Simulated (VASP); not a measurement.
# MgSc (R-3m) in VASP: further runs

The runs below take MgSc through single point, with PBEsol.

All numbers are computed with VASP 6.6.1; they aren't measurements. Logs are shortened: lines on timing, memory, paths and dates and some standing lists are left out, and cuts for length are marked.

## 1. The cell of the first run

Symmetry: R-3m, No. 166, trigonal system. The conventional cell has a = 6.408 Å, b = 6.408 Å, c = 3.924 Å, α = 90.00°, β = 90.00°, γ = 120.00°. Mg (site symmetry -3m) has 2 Sc at 1.96 Å within 2.6 Å. Within 2.6 Å of Sc (site symmetry -3m) lie 2 Mg at 1.96 Å.

## 2. Single point, PBEsol

The input, INCAR:

```
SYSTEM = MgSc
ALGO = Fast
EDIFF = 1E-7
ENCUT = 520
GGA = PS
ISIF = 2
ISMEAR = 0
LASPH = .TRUE.
LCHARG = .FALSE.
LREAL = .FALSE.
LWAVE = .FALSE.
NBANDS = 14
NELM = 60
PREC = Accurate
SIGMA = 0.15
```

The input, KPOINTS:

```
k-points
0
G
  14 14 14
  0 0 0
```

The input, POSCAR:

```
MgSc
1.0
    3.7760371852     -0.7552074370     -0.7552074370
   -0.7552074370      3.7760371852     -0.7552074370
   -0.7552074370     -0.7552074370      3.7760371852
Mg Sc
1 1
Direct
    0.0000000000      0.0000000000      0.0000000000
    0.5000000000      0.5000000000      0.5000000000
```

Potentials or basis: VASP PAW PBE potentials, release 64 (Mg, Sc_sv).

Launch:

```bash
$ cat potpaw_PBE.64/Mg/POTCAR potpaw_PBE.64/Sc_sv/POTCAR > POTCAR
$ mpirun -np 1 vasp_std > vasp.out
```

OUTCAR:

```text
SYSTEM = MgSc
   EDIFF = 1E-7
   ENCUT = 520
   GGA = PS
   ISIF = 2
   ISMEAR = 0
   LASPH = .TRUE.
   LREAL = .FALSE.
   NELM = 60
   PREC = Accurate

 ion  position               nearest neighbor table
   1  0.000  0.000  0.000-   2 1.96   2 1.96
   2  0.500  0.500  0.500-   1 1.96   1 1.96

  LATTYP: Found a body centered cubic cell.
 ALAT       =     4.5312446222

  Lattice vectors:

 A1 = (   3.7760371852,  -0.7552074370,  -0.7552074370)
 A2 = (  -0.7552074370,   3.7760371852,  -0.7552074370)
 A3 = (  -0.7552074370,  -0.7552074370,   3.7760371852)

Analysis of symmetry for initial positions (statically):
=====================================================================
 Subroutine PRICEL returns:
 Original cell was already a primitive cell.

 Routine SETGRP: Setting up the symmetry group for a
 body centered cubic supercell.

 Subroutine GETGRP returns: Found 12 space group operations
 (whereof 12 operations were pure point group operations)
 out of a pool of 48 trial point group operations.

The static configuration has the point symmetry D_3d.

Analysis of symmetry for dynamics (positions and initial velocities):
=====================================================================
 Subroutine PRICEL returns:
 Original cell was already a primitive cell.

 Routine SETGRP: Setting up the symmetry group for a
 body centered cubic supercell.

 Subroutine GETGRP returns: Found 12 space group operations
 (whereof 12 operations were pure point group operations)
 out of a pool of 48 trial point group operations.

The dynamic configuration has the point symmetry D_3d.

 Subroutine INISYM returns: Found 12 space group operations
 (whereof 12 operations are pure point group operations),
 and found     1 'primitive' translations

----------------------------------------------------------------------------------------

                                     Primitive cell

  volume of cell :      46.5182

  direct lattice vectors                    reciprocal lattice vectors
     3.776037185 -0.755207437 -0.755207437     0.294253223  0.073563306  0.073563306
    -0.755207437  3.776037185 -0.755207437     0.073563306  0.294253223  0.073563306
    -0.755207437 -0.755207437  3.776037185     0.073563306  0.073563306  0.294253223

  length of vectors
     3.924172954  3.924172954  3.924172954     0.312102674  0.312102674  0.312102674

  position of ions in fractional coordinates (direct lattice)
     0.000000000  0.000000000  0.000000000
     0.500000000  0.500000000  0.500000000

  ion indices of the primitive-cell ions
   primitive index   ion index
                 1           1
                 2           2

----------------------------------------------------------------------------------------

 KPOINTS: k-points

Automatic generation of k-mesh.
 Grid dimensions read from file:
 generate k-points for:   14   14   14

 Generating k-lattice:

  Cartesian coordinates                     Fractional coordinates (reciprocal lattice)
     0.021018087  0.005254522  0.005254522     0.071428571  0.000000000  0.000000000
     0.005254522  0.021018087  0.005254522     0.000000000  0.071428571  0.000000000
     0.005254522  0.005254522  0.021018087     0.000000000  0.000000000  0.071428571

  Length of vectors
     0.022293048  0.022293048  0.022293048

  Shift w.r.t. Gamma in fractional coordinates (k-lattice)
     0.000000000  0.000000000  0.000000000

 Subroutine IBZKPT returns following result:
 ===========================================

 Found    288 irreducible k-points:

 Following reciprocal coordinates:
            Coordinates               Weight
  0.000000  0.000000  0.000000      1.000000
  0.071429 -0.000000  0.000000      6.000000
  0.071429  0.000000 -0.071429      6.000000
  0.142857 -0.000000 -0.000000      6.000000
  0.142857  0.000000 -0.142857      6.000000
  0.214286  0.000000  0.000000      6.000000
[... 16 lines left out ...]
  0.214286  0.071429 -0.000000     12.000000
  0.285714 -0.000000 -0.214286     12.000000
 [... further k-points ...]
   k-points           NKPTS =    288   k-points in BZ     NKDIM =    288   number of bands    NBANDS=     14
   number of dos      NEDOS =    301   number of ions     NIONS =      2
   total plane-waves  NPLWV =  27000
   dimension x,y,z NGX =    30 NGY =   30 NGZ =   30
   dimension x,y,z NGXF=    60 NGYF=   60 NGZF=   60
   ions per type =               1   1
   NGX,Y,Z   is equivalent  to a cutoff of  12.71, 12.71, 12.71 a.u.
   NGXF,Y,Z  is equivalent  to a cutoff of  25.42, 25.42, 25.42 a.u.
 SYSTEM =  MgSc
   PREC   = accura    normal or accurate (medium, high low for compatibility)
   ISTART =      0    job   : 0-new  1-cont  2-samecut
   ICHARG =      2    charge: 1-file 2-atom 10-const
   ISPIN  =      1    spin polarized calculation?
   LNONCOLLINEAR =      F non collinear calculations
   LSORBIT =      F    spin-orbit coupling
   LASPH  =      T    aspherical Exc in radial PAW
   ENCUT  =  520.0 eV  38.22 Ry    6.18 a.u.   7.30  7.30  7.30*2*pi/ulx,y,z
   NELM   =     60;   NELMIN=  2; NELMDL= -5     # of ELM steps
   EDIFF  = 0.1E-06   stopping-criterion for ELM
   LREAL  =      F    real-space projection
   EDIFFG = 0.1E-05   stopping-criterion for IOM
   NSW    =      0    number of steps for IOM
   IBRION =     -1    ionic relax: 0-MD 1-quasi-New 2-CG
   NFREE  =      0    steps in history (QN), initial steepest desc. (CG)
   ISIF   =      2    stress and relaxation
   ISYM   =      2    0-nonsym 1-usesym 2-fastsym
   POTIM  = 0.5000    time-step for ionic-motion
   TEBEG  =    0.0;   TEEND  =   0.0 temperature during run
   PSTRESS=    0.0 pullay stress
   NELECT =      13.0000    total number of electrons
   NUPDOWN=      -1.0000    fix difference up-down
   EMIN   =  10.00;   EMAX   =-10.00  energy-range for DOS
   EFERMI =   0.00;   METHOD = LEGACY
   ISMEAR =     0;   SIGMA  =   0.15  broadening in eV -4-tet -1-fermi 0-gaus
   EFERMI_NEDOS =   21; number of points for ismear=-14 and -15
   IALGO  =     68    algorithm
   IMIX   =      4    mixing-type and parameters
     AMIX     =   0.40;   BMIX     =  1.00
     AMIX_MAG =   1.60;   BMIX_MAG =  1.00
  volume/ion in A,a.u.               =      23.26       156.96
  Fermi-wavevector in a.u.,A,eV,Ry     =   1.070324  2.022618 15.586734  1.145593
  Thomas-Fermi vector in A             =   2.206030
   LORBIT       =      0    0 simple, 1 ext, 2 COOP (PROOUT), +10 PAW based schemes
   GGA     = PS    functional components
   LHFCALC =     F    Hartree Fock is set to
   AEXX    =    0.0000 exact exchange contribution
   IVDW    =     0    specifies the selected vdW correction
   LEPSILON=     F    determine dielectric tensor
   LRPA    =     F    only Hartree local field effects (RPA)
 non-spin polarized calculation
 RMM-DIIS sequential band-by-band and
 Gauss-broadening in eV      SIGMA  =   0.15
  energy-cutoff  :      520.00
  volume of cell :       46.52
 maximum number of plane-waves:      1272
 NGX is ok and might be reduce to    30
   NGX = 15   NGY = 15   NGZ = 15

 number of electron      13.0000004 magnetization

 Free energy of the ion-electron system (eV)
  ---------------------------------------------------
  ext. energy  EPLUGINS =         0.00000000
  ---------------------------------------------------
  free energy    TOTEN  =        -1.00691392 eV

  energy without entropy =       -0.97505754  energy(sigma->0) =       -0.99098573

 E-fermi :   2.7842     XC(G=0):  -9.1619

 val. band max:        2.7805288606   @ k =   0.2143  -0.0714  -0.0714
 cond. band min:       2.7844272871   @ k =   0.2143  -0.4286  -0.0714
 fundamental gap:      0.0038984264
 Fermi energy:         2.7842047158

 k-point     1 :       0.0000    0.0000    0.0000
  band No.  band energies     occupation
      1     -46.7265      2.00000
      2     -25.9915      2.00000
      3     -25.3009      2.00000
      4     -25.3009      2.00000
      5      -2.5554      2.00000
      6       3.0460      0.01357
      7       3.0460      0.01357
      8       3.0697      0.00711
      9       4.3034      0.00000
     10       4.3034      0.00000
     11       9.8044      0.00000
     12       9.8044      0.00000
     13      11.5401      0.00000
     14      12.3384      0.00000

 k-point     2 :       0.0714   -0.0000    0.0000
  band No.  band energies     occupation
      1     -46.7244      2.00000
      2     -26.0020      2.00000
      3     -25.3027      2.00000
      4     -25.3013      2.00000
      5      -2.4706      2.00000
      6       2.9829      0.06103
      7       3.0298      0.02059
      8       3.1140      0.00187
      9       4.2953      0.00000
     10       4.3222      0.00000
     11       9.7926      0.00000
     12       9.8961      0.00000
     13      11.0814      0.00000
     14      11.9251      0.00000

 k-point     3 :       0.0714    0.0000   -0.0714
  band No.  band energies     occupation
      1     -46.7263      2.00000
      2     -25.9918      2.00000
      3     -25.3032      2.00000
      4     -25.3014      2.00000
      5      -2.4754      2.00000
      6       3.0241      0.02369
      7       3.0689      0.00727
      8       3.0776      0.00568
      9       4.2155      0.00000
     10       4.3277      0.00000
     11       9.6584      0.00000
     12       9.7150      0.00000
     13      11.2715      0.00000
     14      11.8604      0.00000

 k-point     4 :       0.1429   -0.0000   -0.0000
  band No.  band energies     occupation
      1     -46.7188      2.00000
      2     -26.0312      2.00000
      3     -25.3076      2.00000
      4     -25.3025      2.00000
      5      -2.2193      2.00000
      6       2.7968      0.90511
      7       2.9822      0.06201
      8       3.2490      0.00001
      9       4.2822      0.00000
     10       4.3866      0.00000
     11       9.3389      0.00000
     12      10.1502      0.00000
     13      10.4812      0.00000
     14      10.9941      0.00000

 k-point     5 :       0.1429    0.0000   -0.1429
  band No.  band energies     occupation
      1     -46.7257      2.00000
      2     -25.9925      2.00000
      3     -25.3099      2.00000
      4     -25.3030      2.00000
      5      -2.2381      2.00000
      6       2.9148      0.21821
      7       3.1106      0.00209
      8       3.1658      0.00032
      9       3.9761      0.00000
     10       4.4064      0.00000
     11       9.1308      0.00000
[... 276 lines left out ...]
 k-point    22 :       0.2143   -0.1429   -0.0714
  band No.  band energies     occupation
      1     -46.7253      2.00000
      2     -25.9932      2.00000
      3     -25.3154      2.00000
      4     -25.3047      2.00000
      5      -2.0052      2.00000
      6       2.8272      0.68522
      7       3.1062      0.00240
      8       3.2746      0.00000
      9       3.7568      0.00000
     10       4.4976      0.00000
     11       8.6375      0.00000
     12       9.0364      0.00000
     13      10.4076      0.00000
     14      11.3820      0.00000

 k-point    23 :       0.2143    0.0714   -0.0000
  band No.  band energies     occupation
      1     -46.7018      2.00000
      2     -26.1193      2.00000
      3     -25.3166      2.00000
      4     -25.3072      2.00000
      5      -1.4820      2.00000
      6       2.3439      1.99997
      7       2.7600      1.18040
      8       3.6388      0.00000
      9       4.4081      0.00000
     10       4.5511      0.00000
     11       7.5268      0.00000
     12       9.4697      0.00000
     13      10.2346      0.00000
     14      11.0704      0.00000

 k-point    24 :       0.2857   -0.0000   -0.2143
  band No.  band energies     occupation
      1     -46.7226      2.00000
      2     -26.0046      2.00000
      3     -25.3251      2.00000
      4     -25.3066      2.00000
      5      -1.5482      2.00000
      6       2.5800      1.94583
      7       3.1136      0.00190
      8       3.3685      0.00000
      9       3.6021      0.00000
     10       4.6736      0.00000
     11       7.8428      0.00000
     12       8.4426      0.00000
     13       9.5421      0.00000
     14      11.5350      0.00000

 [... further k-points ...]

------------------------ aborting loop because EDIFF is reached ----------------------------------------

  FORCE on cell =-STRESS in cart. coord.  units (eV):
  Direction    XX          YY          ZZ          XY          YZ          ZX
  --------------------------------------------------------------------------------------
  -------------------------------------------------------------------------------------
  Total        7.3255444      7.3255444      7.3255444     12.9141973     12.9141973     12.9141973
  in kB      252.3062205    252.3062205    252.3062205    444.7904665    444.7904665    444.7904665
  external PRESSURE =     252.3062205 kB  Pullay stress =       0.0000000 kB

 VOLUME and BASIS-vectors are now :
 -----------------------------------------------------------------------------
  energy-cutoff  :      520.00
  volume of cell :       46.52
      direct lattice vectors                 reciprocal lattice vectors
     3.776037185 -0.755207437 -0.755207437     0.294253223  0.073563306  0.073563306
    -0.755207437  3.776037185 -0.755207437     0.073563306  0.294253223  0.073563306
    -0.755207437 -0.755207437  3.776037185     0.073563306  0.073563306  0.294253223

 POSITION                                       TOTAL-FORCE (eV/Angst)
 -----------------------------------------------------------------------------------
      0.00000      0.00000      0.00000        -0.000000      0.000000      0.000000
      1.13281      1.13281      1.13281         0.000000     -0.000000     -0.000000
 -----------------------------------------------------------------------------------
    total drift:                               -0.000000      0.000000      0.000000

  FREE ENERGIE OF THE ION-ELECTRON SYSTEM (eV)
  ---------------------------------------------------
  free  energy   TOTEN  =        -1.0069139202 eV

  energy  without entropy=       -0.9750575386  energy(sigma->0) =       -0.99098573
```

It took 3.4 min on 1 thread of Intel Xeon Platinum 8375C at 2.90GHz (Ice Lake), shared host; peak memory 0.33 GiB.

Results:

```
Free energy            : -1.0069 eV
Pressure               : 25.2 GPa
Band gap on the k mesh : zero (an odd number of electrons rules out a gap without spin polarisation)
```

Caveat: atoms lie so close that the PAW spheres overlap strongly, which falsifies energies and pressures; the pressure is far from zero, so the cell isn’t at rest at this level; the potentials were made for another functional, which shifts forces and pressure.

## 3. Single point, PBEsol

The input, INCAR:

```
  ALGO = Fast
  EDIFF = 1E-7
  ENCUT = 520
  GGA = PS
  ISIF = 2
  ISMEAR = 0
  LASPH = True
  LCHARG = False
  LREAL = False
  LWAVE = False
  NBANDS = 14
  NELM = 80
  PREC = Accurate
  SIGMA = 0.15
```

The input, KPOINTS:

```
k-points
0
Gamma
  14 14 14
```

The input, POSCAR:

```
MgSc
1.0
    3.6416882357     -0.3897009551     -0.3897009551
   -0.3897009551      3.6416882357     -0.3897009551
   -0.3897009551     -0.3897009551      3.6416882357
Mg Sc
1 1
Direct
    0.0000000000      0.0000000000      0.0000000000
    0.5000000000      0.5000000000      0.5000000000
```

Potentials or basis: VASP PAW PBE potentials, release 64 (Mg, Sc_sv).

Launch:

```bash
$ cat potpaw_PBE.64/Mg/POTCAR potpaw_PBE.64/Sc_sv/POTCAR > POTCAR
$ mpirun -np 1 vasp_std > vasp.out
```

It took 2.1 min on 1 thread of Intel Xeon Platinum 8375C at 2.90GHz (Ice Lake), shared host; peak memory 0.32 GiB.

Results (log left out):

```
Free energy            : -6.9191 eV
Pressure               : 3.9 GPa
Band gap on the k mesh : zero (an odd number of electrons rules out a gap without spin polarisation)
```

Stress tensor (GPa, compression positive):
```
 3.89 16.51 16.51
16.51  3.89 16.51
16.51 16.51  3.89
```

Levels at points of the mesh, in eV from the Fermi level:
| k point | band 4 | band 5 | band 6 | band 7 | band 8 | band 9 | band 10 | band 11 |
| --- | --- | --- | --- | --- | --- | --- | --- | --- |
| (0.00, 0.00, 0.00) | -28.24 | -5.99 | 0.00 | 0.00 | 1.25 | 2.13 | 2.13 | 5.37 |
| (0.50, 0.00, 0.00) | -28.23 | -2.95 | -2.92 | 0.20 | 0.62 | 1.84 | 2.12 | 3.16 |
| (0.50, 0.50, 0.00) | -28.25 | -2.52 | -1.30 | -0.33 | 1.15 | 1.34 | 1.49 | 2.82 |
| (0.50, 0.50, 0.50) | -28.30 | -1.36 | -1.36 | -0.38 | 1.79 | 2.05 | 2.05 | 2.79 |

Caveat: the pressure is far from zero, so the cell isn’t at rest at this level; the potentials were made for another functional, which shifts forces and pressure.

(Part 1 of 2 ends here.)
